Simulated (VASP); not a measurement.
# A VASP study of AlN (r2SCAN + rVV10): structure first, properties next, part 3 of 4

What structure does AlN take at this level, and what are its properties? The start is a computed cell from the Materials Project.

VASP 6.6.1; r2SCAN with rVV10; plane waves and PAW (Al, N).

So far, gap on the k-mesh (eV): step 2 (relaxing cell and atoms (r2SCAN + rVV10)) 3.89. The relaxed cell has a = 4.363 Å (conventional setting).

## (5) Density of states (r2SCAN + rVV10)

Here the states are counted by energy and projected on the atoms. The mesh is finer than in the run before.

INCAR

```
SYSTEM = AlN
PREC = Accurate
ENCUT = 520
EDIFF = 1E-06
NELM = 100
ISMEAR = -5
SIGMA = 0.05
LREAL = .FALSE.
ALGO = Normal
METAGGA = R2SCAN
LUSE_VDW = .TRUE.
IVDW_NL = 2
BPARAM = 11.95
CPARAM = 0.0093
LASPH = .TRUE.
NBANDS = 16
LORBIT = 11
LWAVE = .FALSE.
LCHARG = .FALSE.
KPAR = 2
NEDOS = 2001
```

POSCAR

```
AlN
1.0
    0.0000000000      2.1814649711      2.1814649711
    2.1814649711      0.0000000000      2.1814649711
    2.1814649711      2.1814649711      0.0000000000
Al N
1 1
Direct
    0.0000000000      0.0000000000      0.0000000000
    0.7500000000      0.7500000000      0.7500000000
```

KPOINTS

```
Automatic mesh
0
Gamma
15 15 15
0 0 0
```

PAW data sets: Al and N (PBE family, release 64).

Started as:

```console
$ mpirun -np 2 vasp_std
```

What it wrote:

```text
[... set-up lines as in an earlier step ...]
 entering main loop
       N       E                     dE             d eps       ncg     rms          rms(c)
Total rVV10 correction in eV:      0.1451662    10.1915993
Total rVV10 correction in eV:      0.1451662    10.1915993
DAV:   1     0.633646607209E+01    0.63365E+01   -0.36377E+03  3848   0.428E+02
DAV:   2    -0.225335975690E+02   -0.28870E+02   -0.27867E+02  5280   0.119E+02
DAV:   3    -0.233078606595E+02   -0.77426E+00   -0.77376E+00  4864   0.167E+01
DAV:   4    -0.233124909403E+02   -0.46303E-02   -0.46302E-02  5184   0.142E+00
DAV:   5    -0.233125474008E+02   -0.56460E-04   -0.56460E-04  4880   0.141E-01    0.886E+00
Total rVV10 correction in eV:      0.1685310    10.1915993
Total rVV10 correction in eV:      0.1685310    10.1915993
DAV:   6    -0.188616309835E+02    0.44509E+01   -0.68342E+00  4712   0.101E+01    0.355E+00
Total rVV10 correction in eV:      0.1757748    10.1915993
Total rVV10 correction in eV:      0.1757748    10.1915993
DAV:   7    -0.189781364033E+02   -0.11651E+00   -0.41759E-01  4496   0.354E+00    0.244E+00
Total rVV10 correction in eV:      0.1875855    10.1915993
Total rVV10 correction in eV:      0.1875855    10.1915993
DAV:   8    -0.189973166702E+02   -0.19180E-01   -0.59199E-02  4584   0.146E+00    0.960E-01
Total rVV10 correction in eV:      0.1855897    10.1915993
Total rVV10 correction in eV:      0.1855897    10.1915993
DAV:   9    -0.189934500393E+02    0.38666E-02   -0.12279E-02  5168   0.530E-01    0.202E-01
Total rVV10 correction in eV:      0.1855405    10.1915993
Total rVV10 correction in eV:      0.1855405    10.1915993
DAV:  10    -0.189936013673E+02   -0.15133E-03   -0.73181E-04  4680   0.158E-01    0.190E-02
Total rVV10 correction in eV:      0.1855863    10.1915993
Total rVV10 correction in eV:      0.1855863    10.1915993
DAV:  11    -0.189936113455E+02   -0.99782E-05   -0.68911E-06  5472   0.181E-02    0.154E-02
Total rVV10 correction in eV:      0.1856133    10.1915993
Total rVV10 correction in eV:      0.1856133    10.1915993
DAV:  12    -0.189936103051E+02    0.10404E-05   -0.12666E-06  4096   0.599E-03    0.486E-03
Total rVV10 correction in eV:      0.1856310    10.1915993
Total rVV10 correction in eV:      0.1856310    10.1915993
DAV:  13    -0.189936087232E+02    0.15819E-05   -0.55007E-07  2912   0.390E-03    0.111E-03
Total rVV10 correction in eV:      0.1856296    10.1915993
Total rVV10 correction in eV:      0.1856296    10.1915993
DAV:  14    -0.189936087220E+02    0.12042E-08   -0.24982E-08  2208   0.142E-03
Total rVV10 correction in eV:      0.1856292    10.1915993
Total rVV10 correction in eV:      0.1856292    10.1915993
Total rVV10 correction in eV:      0.1856287    10.1915993
Total rVV10 correction in eV:      0.1856287    10.1915993
   1 F= -.18993609E+02 E0= -.18993609E+02  d E =0.000000E+00
```

It took 68 s on 2 MPI ranks of Intel Xeon Platinum 8259CL at 2.50GHz (Skylake/Cascade Lake), shared host; peak memory 0.44 GiB.

Parts of OUTCAR (step 5):

```text
   k-points           NKPTS =    120   k-points in BZ     NKDIM =    120   number of bands    NBANDS=     16

   NELECT =       8.0000    total number of electrons

 E-fermi :   5.7195

 k-point     1 :       0.0000    0.0000    0.0000
  band No.  band energies     occupation
      1     -10.0513      2.00000
      2       5.7183      2.00000
      3       5.7183      2.00000
      4       5.7183      2.00000
      5      10.6049      0.00000
      6      19.2531      0.00000
      7      19.2531      0.00000
      8      19.2531      0.00000
      9      24.2650      0.00000
    ...

  Total       -0.0096621     -0.0096621     -0.0096621     -0.0000000      0.0000000      0.0000000
  in kB       -0.7455990     -0.7455990     -0.7455990     -0.0000000      0.0000000      0.0000000
  external PRESSURE =      -0.7455990 kB  Pullay stress =       0.0000000 kB

 POSITION                                       TOTAL-FORCE (eV/Angst)
 -----------------------------------------------------------------------------------
      0.00000      0.00000      0.00000        -0.000000      0.000000     -0.000000
      3.27220      3.27220      3.27220         0.000000     -0.000000      0.000000
 -----------------------------------------------------------------------------------
    total drift:                                0.000001      0.000001      0.000001

  FREE ENERGIE OF THE ION-ELECTRON SYSTEM (eV)
  ---------------------------------------------------
  free  energy   TOTEN  =       -18.9936087220 eV

  energy  without entropy=      -18.9936087220  energy(sigma->0) =      -18.99360872

[... 7 parts as in an earlier step ...]

[... 9 further parts left out ...]
```

This step gave:

* SCF cycles: 14
* irreducible k-points: 120
* Fermi energy: 5.720 eV
* pressure: -0.07456 GPa
* conduction bottom at k: 0.4667, 0.4667, 0
* gap on the k-mesh: 3.963 eV

The density of states has structure finer than the step of the table below, so its rows give means over 1 eV, whole bins alone (the curve runs from -12.0 to 11.8 eV). Peaks (eV: height): total -4.6: 2.36, -0.6: 1.91, 6.9: 0.770, 10.9: 1.55; N p -4.6: 0.783, -0.6: 1.07, 10.9: 0.197; Al p -4.6: 0.0953, -1.7: 0.147, 6.9: 0.0517, 11.0: 0.0909; Al s -4.6: 0.292, 8.4: 0.0549, 10.9: 0.195; N s -4.5: 0.0436, 8.3: 0.0575, 10.9: 0.0583.

States under -12.0 eV and over 11.8 eV are left out. The density of states by energy, zero at the valence-band top; means over each step; values in states/eV/cell:

| energy (eV) | total | N p | Al p | Al s | N s |
| --- | --- | --- | --- | --- | --- |
| -7 | 0 | 0 | 0 | 0 | 0 |
| -6 | 0.0855 | 0.0251 | 0.00532 | 0.00974 | 4.9e-4 |
| -5 | 0.932 | 0.300 | 0.0452 | 0.110 | 0.0144 |
| -4 | 0.739 | 0.252 | 0.0306 | 0.0798 | 0.0241 |
| -3 | 0.725 | 0.290 | 0.0480 | 0.0439 | 0.0133 |
| -2 | 1.26 | 0.581 | 0.109 | 0.0326 | 0.00853 |
| -1 | 1.74 | 0.922 | 0.127 | 0.0132 | 0.00423 |
| 0 | 0.509 | 0.295 | 0.0219 | 8.8e-4 | 4.9e-4 |
| 1 | 0 | 0 | 0 | 0 | 0 |
| 2 | 0 | 0 | 0 | 0 | 0 |
| 3 | 0 | 0 | 0 | 0 | 0 |
| 4 | 0.0288 | 8.6e-4 | 0.00307 | 2.2e-5 | 0.00120 |
| 5 | 0.156 | 0.0110 | 0.0142 | 0.00137 | 0.00766 |
| 6 | 0.355 | 0.0429 | 0.0262 | 0.00686 | 0.0219 |
| 7 | 0.695 | 0.114 | 0.0468 | 0.0166 | 0.0454 |
| 8 | 0.668 | 0.110 | 0.0444 | 0.0350 | 0.0495 |
| 9 | 0.102 | 0.0149 | 0.00613 | 0.00916 | 0.00756 |
| 10 | 0.614 | 0.0621 | 0.0402 | 0.0776 | 0.0352 |
| 11 | 1.07 | 0.128 | 0.0720 | 0.128 | 0.0414 |

The gap on this mesh is 3.96 eV, over the 3.89 eV of the band run, since this mesh misses a band edge. In the top eV of the valence band the largest shares in the PAW spheres are N p 56 % and Al p 6 %. The rest lies in smaller channels or between the spheres.

## (6) Field gradients at the nuclei (r2SCAN + rVV10)

Field gradients probe how far the charge around each nucleus departs from cubic symmetry; LASPH keeps the non-spherical terms inside the spheres.

INCAR

```
SYSTEM = AlN
PREC = Accurate
ENCUT = 520
EDIFF = 1E-07
NELM = 100
ISMEAR = 0
SIGMA = 0.05
LREAL = .FALSE.
ALGO = Normal
METAGGA = R2SCAN
LUSE_VDW = .TRUE.
IVDW_NL = 2
BPARAM = 11.95
CPARAM = 0.0093
LASPH = .TRUE.
NBANDS = 10
LORBIT = 11
LWAVE = .FALSE.
LCHARG = .FALSE.
KPAR = 2
LEFG = .TRUE.
```

POSCAR is that of step 5.

KPOINTS

```
Automatic mesh
0
Gamma
10 10 10
0 0 0
```

Started as:

```console
$ mpirun -np 2 vasp_std
```

What it wrote:

```text
[... set-up lines as in an earlier step ...]
 entering main loop
       N       E                     dE             d eps       ncg     rms          rms(c)
Total rVV10 correction in eV:      0.1451662    10.1915993
Total rVV10 correction in eV:      0.1451662    10.1915993
DAV:   1     0.737857266153E+01    0.73786E+01   -0.40401E+03   948   0.689E+02
[... 4 cycles as in an earlier step ...]
Total rVV10 correction in eV:      0.1685310    10.1915993
Total rVV10 correction in eV:      0.1685310    10.1915993
[... 1 cycle as in an earlier step ...]
Total rVV10 correction in eV:      0.1756850    10.1915993
Total rVV10 correction in eV:      0.1756850    10.1915993
[... 1 cycle as in an earlier step ...]
Total rVV10 correction in eV:      0.1866681    10.1915993
Total rVV10 correction in eV:      0.1866681    10.1915993
[... 1 cycle as in an earlier step ...]
Total rVV10 correction in eV:      0.1854328    10.1915993
Total rVV10 correction in eV:      0.1854328    10.1915993
[... 1 cycle as in an earlier step ...]
Total rVV10 correction in eV:      0.1856495    10.1915993
Total rVV10 correction in eV:      0.1856495    10.1915993
[... 1 cycle as in an earlier step ...]
Total rVV10 correction in eV:      0.1856102    10.1915993
Total rVV10 correction in eV:      0.1856102    10.1915993
[... 1 cycle as in an earlier step ...]
Total rVV10 correction in eV:      0.1856291    10.1915993
Total rVV10 correction in eV:      0.1856291    10.1915993
DAV:  12    -0.189936288782E+02    0.17353E-05   -0.26918E-06   990   0.134E-02    0.201E-03
Total rVV10 correction in eV:      0.1856311    10.1915993
Total rVV10 correction in eV:      0.1856311    10.1915993
DAV:  13    -0.189936292985E+02   -0.42022E-06   -0.94561E-08   962   0.280E-03    0.824E-04
Total rVV10 correction in eV:      0.1856309    10.1915993
Total rVV10 correction in eV:      0.1856309    10.1915993
DAV:  14    -0.189936291630E+02    0.13551E-06   -0.46379E-09   508   0.566E-04    0.659E-04
Total rVV10 correction in eV:      0.1856289    10.1915993
Total rVV10 correction in eV:      0.1856289    10.1915993
DAV:  15    -0.189936292959E+02   -0.13295E-06   -0.23143E-09   498   0.425E-04    0.499E-05
Total rVV10 correction in eV:      0.1856289    10.1915993
Total rVV10 correction in eV:      0.1856289    10.1915993
DAV:  16    -0.189936293094E+02   -0.13529E-07   -0.28559E-10   490   0.151E-04
Total rVV10 correction in eV:      0.1856289    10.1915993
Total rVV10 correction in eV:      0.1856289    10.1915993
Total rVV10 correction in eV:      0.1856289    10.1915993
Total rVV10 correction in eV:      0.1856289    10.1915993
ion   1
     0.0000000    -0.0000000    -0.0000000     0.0000000     0.0000000     0.0000000
     0.0000349    -0.0000000    -0.0000000     0.0000000     0.0000000     0.0000000
     0.0000480    -0.0000000    -0.0000000     0.0000000     0.0000000     0.0000000
     0.0000661    -0.0000000    -0.0000000     0.0000000     0.0000000     0.0000000
     0.0000910    -0.0000000    -0.0000000     0.0000000     0.0000000     0.0000000

     0.0000000    -0.0000000    -0.0000000     0.0000000     0.0000000     0.0000000
     0.0000349    -0.0000000    -0.0000000     0.0000000     0.0000000     0.0000000
     0.0000480    -0.0000000    -0.0000000     0.0000000     0.0000000     0.0000000
     0.0000661    -0.0000000    -0.0000000     0.0000000     0.0000000     0.0000000
     0.0000910    -0.0000000    -0.0000000     0.0000000     0.0000000     0.0000000

ion   2
     0.0000000    -0.0000000    -0.0000000     0.0000000     0.0000000     0.0000000
     0.0000281    -0.0000000    -0.0000000     0.0000000     0.0000000     0.0000000
     0.0000381    -0.0000000    -0.0000000     0.0000000     0.0000000     0.0000000
     0.0000517    -0.0000000    -0.0000000     0.0000000     0.0000000     0.0000000
     0.0000701    -0.0000000    -0.0000000     0.0000000     0.0000000     0.0000000

     0.0000000    -0.0000000    -0.0000000     0.0000000     0.0000000     0.0000000
     0.0000281    -0.0000000    -0.0000000     0.0000000     0.0000000     0.0000000
     0.0000381    -0.0000000    -0.0000000     0.0000000     0.0000000     0.0000000
     0.0000517    -0.0000000    -0.0000000     0.0000000     0.0000000     0.0000000
     0.0000701    -0.0000000    -0.0000000     0.0000000     0.0000000     0.0000000

   1 F= -.18993629E+02 E0= -.18993629E+02  d E =-.205699E-13
```

It took 42 s on 2 MPI ranks; peak memory 0.4 GiB; 82 s of CPU time.

OUTCAR, selected parts (step 6):

```text
   NELECT =       8.0000    total number of electrons

 E-fermi :   5.9544

 k-point     2 :       0.1000    0.0000    0.0000
  band No.  band energies     occupation
      1      -9.9037      2.00000
      2       4.9130      2.00000
      3       5.6662      2.00000
      4       5.6662      2.00000
      5      11.2664      0.00000
      6      18.8720      0.00000
      7      19.3940      0.00000
      8      19.3940      0.00000
      9      23.0261      0.00000
    ...

  Total       -0.0096358     -0.0096358     -0.0096358      0.0000000      0.0000000      0.0000000
  in kB       -0.7435729     -0.7435729     -0.7435729      0.0000000      0.0000000      0.0000000
  external PRESSURE =      -0.7435729 kB  Pullay stress =       0.0000000 kB

  FREE ENERGIE OF THE ION-ELECTRON SYSTEM (eV)
  ---------------------------------------------------
  free  energy   TOTEN  =       -18.9936293094 eV

  energy  without entropy=      -18.9936293094  energy(sigma->0) =      -18.99362931

 Electric field gradients after diagonalization (V/A^2)
 (convention: |V_zz| > |V_xx| > |V_yy|)
----------------------------------------------------------------------
 ion       V_xx      V_yy      V_zz     asymmetry (V_yy - V_xx)/ V_zz
----------------------------------------------------------------------
   1       0.000     0.000    -0.000       0.000
   2       0.000     0.000    -0.000       0.000
----------------------------------------------------------------------

[... 12 parts as in an earlier step ...]

[... 6 further parts left out ...]
```

This step gave:

```yaml
scf_cycles: 16
bands: 10
irreducible_k_points: 47
fermi_energy: 5.954 eV
pressure: -0.07436 GPa
conduction_bottom_at_k: 0.5, 0.5, 0
gap_on_the_k_mesh: 3.894 eV
```

Electric field gradients, by row:

| atom | Vxx (V/Å²) | Vyy (V/Å²) | Vzz (V/Å²) | asymmetry |
| --- | --- | --- | --- | --- |
| Al1 | 0 | 0 | 0 | - |
| N2 | 0 | 0 | 0 | - |

All gradients vanish within the noise.

The run ends at a pressure of -0.07 GPa.

(Part 3 of 4 ends here.)

[Lines on the potential files, build, host, timing and source positions are cut from VASP's logs without a mark.]

[Logs are printed without paths, hosts, clocks, repeated set-up lines and the standing remarks that a program may print on its own settings, such as how far it seeks lower states.]

[Hosts, paths, dates, database ids (printed as entryN), source tags and the programs' standing remarks are cut or masked in the printed files.]

[A measured line is paired with the nearest computed mode of its activity, which favours agreement.]

[In band tables of VASP the shares of atoms and orbitals are scaled to a sum of 1 inside the atoms' spheres.]
